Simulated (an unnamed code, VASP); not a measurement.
# Cross-check of AlAs between VASP and the unnamed code, part 2 of 2

Wanted: the spread between two codes on one cell, functional and k mesh. The cell is taken from a series of runs on this material, whose earlier steps may have relaxed, scaled, displaced or heated it; both programs get it as it stands.

VASP 6.6.1 and the unnamed code.

So far: The structure; VASP: zone-centre phonons, LDA.

### 3. The unnamed code: zone-centre phonons, LDA

Level of this step: the unnamed code beside VASP: Kohn-Sham DFT, plane waves, LDA (unnamed code).

The unnamed code runs on its PAW soft_1 files.

The same cell, functional (in two slightly different forms) and mesh now go to the unnamed code, which takes its cutoff from its data sets.

input.yaml reads:

```yaml
crystal:
  lattice:
    - [0.0143144341, 2.8282666457, 2.8004034945]
    - [2.8282666457, 0.0143144341, 2.8004034945]
    - [2.8425810797, 2.8425810797, -1.0e-10]
  atoms:
    - { symbol: Al, position: [-0.0007707147, -0.0007707147, 0.0007707147] }
    - { symbol: As, position: [0.7507707147, 0.7507707147, 0.7492292853] }
kpoints:
  mp_grid: { grid: [12, 12, 12] }
hamiltonian:
  xc: lda
  pseudopotentials: { kind: paw, paw: { folder: soft_1 }, xc_functional: pbe }
scf:
  occupations: { method: fixed }
output:
  eigenvalues: true
phonons:
  method: dfpt
```

The run is started by

```console
dft run input.yaml --threads 4 --pin off --max-ram 10240MiB --backend cpu --events-out ev --progress --plain --runs-dir out
```

Numbers of over 12 decimals in the logs are rounded to 6 here.

Output:

```text
zone centre: on kpoints.mp_grid the ground state, and the responses unless they are solved on pairs of k-points, stand on 476 of the mesh's 1728 k-points, reduced under 2 symmetry operations, with k and −k counted as one. Each operation leaves every solved displacement unchanged or reverses it
Engine: dft, aarch64-unknown-linux-gnu
Pseudopotentials: kind: paw
Pseudopotential: Al, paw, valence charge 3, recommended cutoff 420 eV (normal), soft_1/Al.paw
Pseudopotential: As, paw, valence charge 15, recommended cutoff 420 eV (normal), soft_1/As.paw
Functional definition: SPW92
  exchange = slater_x
  correlation = pw_c
Crystal: 2 atoms, lattice volume = 44.800 Å³
Basis set: ecut = 420 eV, 893 PW (Γ), exchange–correlation on 54×54×54 points (8 copies of the dense FFT grid, shifted against one another)
Bands: 13, of which v1, the nominal top of the filled ones, is band 9 counted from 1 (8 counted from 0)
Symmetry: 4 space group operations
k-points: 476 of 1728 (irreducible under 2 space group operations, time reversal used)
Non-local potential: Al, projectors of the file, l = 0: 2, l = 1: 2, l = 2: 1
Non-local potential: As, projectors of the file, l = 0: 2, l = 1: 2, l = 2: 3, l = 3: 1
PAW form: soft (Blöchl's): semilocal exchange-correlation on the pseudo side does not see the compensation charge
PAW frozen core: Al, regenerated for the run's functional, and the local potential with it (the file was generated under x = pbe(κ = 0.804, μ = 0.219515), c = pbe(β = 0.066725))
PAW frozen core: As, regenerated for the run's functional, and the local potential with it (the file was generated under x = pbe(κ = 0.804, μ = 0.219515), c = pbe(β = 0.066725))
PAW one-centre angular grid: Al, 110 points (default); XC on 64 Gauss nodes
PAW one-centre angular grid: As, 590 points (default); XC on 64 Gauss nodes
Initial density: superposition of atomic densities (chi_scale 0.1, normalization cell, long waves kept (reshape's long-wave potential 0.00 eV rms))
Initial wavefunctions: pseudopotential atomic-orbital guess
Functional: x = slater, c = lda
SCF iter   1: F=—  HF=-5287.756758 eV  |F-HF|=—  |Δ(HF+E_count)|=         —  Δρ=3.77e-2  dr2=7.65e-1  ethr=3.10e-3  ⟨swp⟩=4.7  Hψ=31889  notcnv=0  defer=842
preconditioner: auto → none  [insulator: Δε(μ)=1.829 eV  Ē_g=10.190 eV  n_scr=14 (ndim 8)  ℏωp=15.7 eV  f_vac=0.000  ε∞_Penn≈3.4]
SCF iter   2: F=—  HF=-5287.523157 eV  |F-HF|=—  |Δ(HF+E_count)|=   2.34e-1  Δρ=1.58e-2  dr2=8.32e-2  ethr=3.10e-3  ⟨swp⟩=2.1  Hψ=11457  notcnv=0  defer=852
SCF iter   3: F=—  HF=-5287.497945 eV  |F-HF|=—  |Δ(HF+E_count)|=   2.52e-2  Δρ=4.24e-3  dr2=8.34e-3  ethr=4.62e-4  ⟨swp⟩=2.6  Hψ=11217  notcnv=0  defer=889
SCF iter   4: F=—  HF=-5287.494439 eV  |F-HF|=—  |Δ(HF+E_count)|=   3.51e-3  Δρ=9.12e-4  dr2=2.10e-4  ethr=4.63e-5  ⟨swp⟩=2.0  Hψ=11350  notcnv=0  defer=951
SCF iter   5: F=—  HF=-5287.494394 eV  |F-HF|=—  |Δ(HF+E_count)|=   4.53e-5  Δρ=1.67e-4  dr2=4.73e-6  ethr=1.17e-6  ⟨swp⟩=3.0  Hψ=9281  notcnv=0  defer=952
SCF iter   6: F=—  HF=-5287.494394 eV  |F-HF|=—  |Δ(HF+E_count)|=   2.70e-7  Δρ=2.08e-5  dr2=6.89e-8  ethr=2.63e-8  ⟨swp⟩=2.0  Hψ=10212  notcnv=0  defer=1
SCF iter   7: F=—  HF=-5287.494394 eV  |F-HF|=—  |Δ(HF+E_count)|=   1.03e-7  Δρ=7.45e-7  dr2=1.64e-10  ethr=3.83e-10  ⟨swp⟩=2.0  Hψ=9080  notcnv=0
SCF iter   8: F=-5287.494394 eV  HF=-5287.494394 eV  |F-HF|=4.55e-12  |Δ(HF+E_count)|=  5.82e-11  Δρ=1.14e-7  dr2=3.82e-12  ethr=1.00e-12  ⟨swp⟩=7.4  Hψ=36175  notcnv=0
SCF 1 converged in 8 iterations: F = -5287.494394 eV  dr2 = 3.82e-12
  greatest PAW one-centre occupation: 0.999 electrons in one spin orbital (limit 2), on the As atom at site 1 (counted from 0), in its partial waves of l = 2
DFPT response loops at Γ: preconditioner auto → none (the input reference at scf.mixing.eps_inf says where Resta's filter doesn't serve); β = 0.50; Broyden in place of MSR1
SCF converged after 8 iterations
Free energy (F): -5287.494394 eV
Harris-Foulkes:  -5287.494394 eV  (|F-HF|=4.55e-12)
Internal energy: -5287.494394 eV  (E = F + TS)
E sigma→0 (E₀):  -5287.494394 eV
Fermi energy:    6.023698 eV
--- Per-component energies (eV) ---
  E_band       = -275.126754
  E_kinetic    = 121.659279
  E_local      = -2377.420085  (includes V_loc(G=0)·N_el)
  E_nonlocal   = -378.899870
  E_hartree    = 1292.836509
  E_xc         = -107.920010
  E_vxc        = -103.891681  (∫ρ·V_xc dr)
  E_paw        = -2377.613158  (= ΣΔE_a)
  E_vpaw       = -122.247323  (= ΣTr[D̂ρ^β])
  E_aug_tail   = -0.000014  (compensation charges beyond the density's cutoff)
  E_ewald      = -1462.267992
  E_core_change = 2.130946  (= ΣΔE_core)
  E_smearing   = -0.000000  (= −TS)
  E_closure    = 0.000000  (closes the sum)
  Σ components = -5287.494394   (vs F -5287.494394, Δ=0.00e0)
--- Band table (eV; the first three rows and the last of 476) ---
  k-point 0: bands = [... 5 lower, -5.9834, 5.9356, 6.0193, 6.0237, 7.9350, 10.2309, 10.2758, 10.3451]
  k-point 1: bands = [... 5 lower, -5.9149, 5.1584, 5.9235, 5.9405, 8.4977, 10.3397, 10.4049, 10.4798]
  k-point 2: bands = [... 5 lower, -5.7156, 3.8300, 5.7458, 5.7481, 8.7796, 10.6918, 10.7646, 11.1189]
  k-point 475: bands = [... 5 lower, -3.9815, 0.5597, 3.6969, 3.8157, 7.2877, 8.1526, 16.2483, 16.2869]
--- Phonons (Γ-DFPT): 4 representative perturbations + reference, on 476 of 1728 k-points (Σ response iterations 12) ---
  k mesh reduced under 2 symmetry operations, with k and −k counted as one. Each operation leaves every solved displacement unchanged or reverses it
  ASR residual: 4.555e-5 → 0.000e0 eV/Å²; symmetrization residual: 5.506e-7 eV/Å²
  ASR residual per site (eV/Å²): 3.25e-5 4.55e-5
  Γ frequencies (cm⁻¹): 0.00 0.00 0.00 355.41 355.58 357.86
  non-analytic LO–TO correction: not included (Born effective charges unavailable; polar crystals: no LO–TO splitting at Γ)
```

Run time: 28 s. Hardware: 4 threads of Arm Neoverse V2, shared host; peak memory 0.99 GiB.

Reading the cycles: dr2 is the Hartree energy of the density residual (eV), the measure of convergence; HF is the Harris–Foulkes estimate of the energy, which meets the free energy F at convergence.

### 4. Side by side

Known differences besides the potentials themselves: the two LDA forms differ slightly; fixed occupations in the unnamed code, narrow Gaussian smearing in VASP; the data sets hold 18 valence electrons in the unnamed code (on its PAW soft_1 files) and 8 in VASP; the cutoff is 420 eV in the unnamed code and 500 eV in VASP; VASP's log shows a relativistic correction to its local exchange, the unnamed code's none. Total energies have different zeros and are not compared.

Compared:

| quantity | unnamed code | VASP | difference |
| --- | --- | --- | --- |
| optical mode 1 (cm⁻¹) | 355.4 | 357.9 | -0.71 % |
| optical mode 2 (cm⁻¹) | 355.6 | 358.1 | -0.69 % |
| optical mode 3 (cm⁻¹) | 357.9 | 360.4 | -0.71 % |

Modes are paired by rising frequency, not by their patterns, so a pair may set unlike modes beside each other; they are those without the splitting of longitudinal modes.

### 5. Outcome

```yaml
r_m_s_difference_of_the_optical_zone_centre_modes_each_program_s_sorted_by_frequency_zone_centre_phonons_lda: 2.5 cm⁻¹
difference_in_optical_mode_3_zone_centre_phonons_lda: -0.7 %
```

The r.m.s. difference of the optical zone-centre modes, each program's sorted by frequency is 2.5 cm⁻¹ (zone-centre phonons, LDA). The data sets hold unlike numbers of valence electrons (18 in the unnamed code and 8 in VASP), so part of the differences may come from the potentials. Among the rows given in per cent, the largest difference of the zone-centre phonons, LDA pair is in optical mode 3, -0.7 %. How closely two codes agree says nothing of how well the functional describes the real material.

[Lines on the potential files, build, host, timing and source positions are cut from VASP's logs without a mark.]

[Logs are printed without paths, hosts, clocks, repeated set-up lines and the standing remarks that a program may print on its own settings, such as how far it seeks lower states.]

[Hosts, paths, dates, database ids (printed as entryN), source tags and the programs' standing remarks are cut or masked in the printed files.]

[VASP runs that did not converge can be left out without a line of their own.]
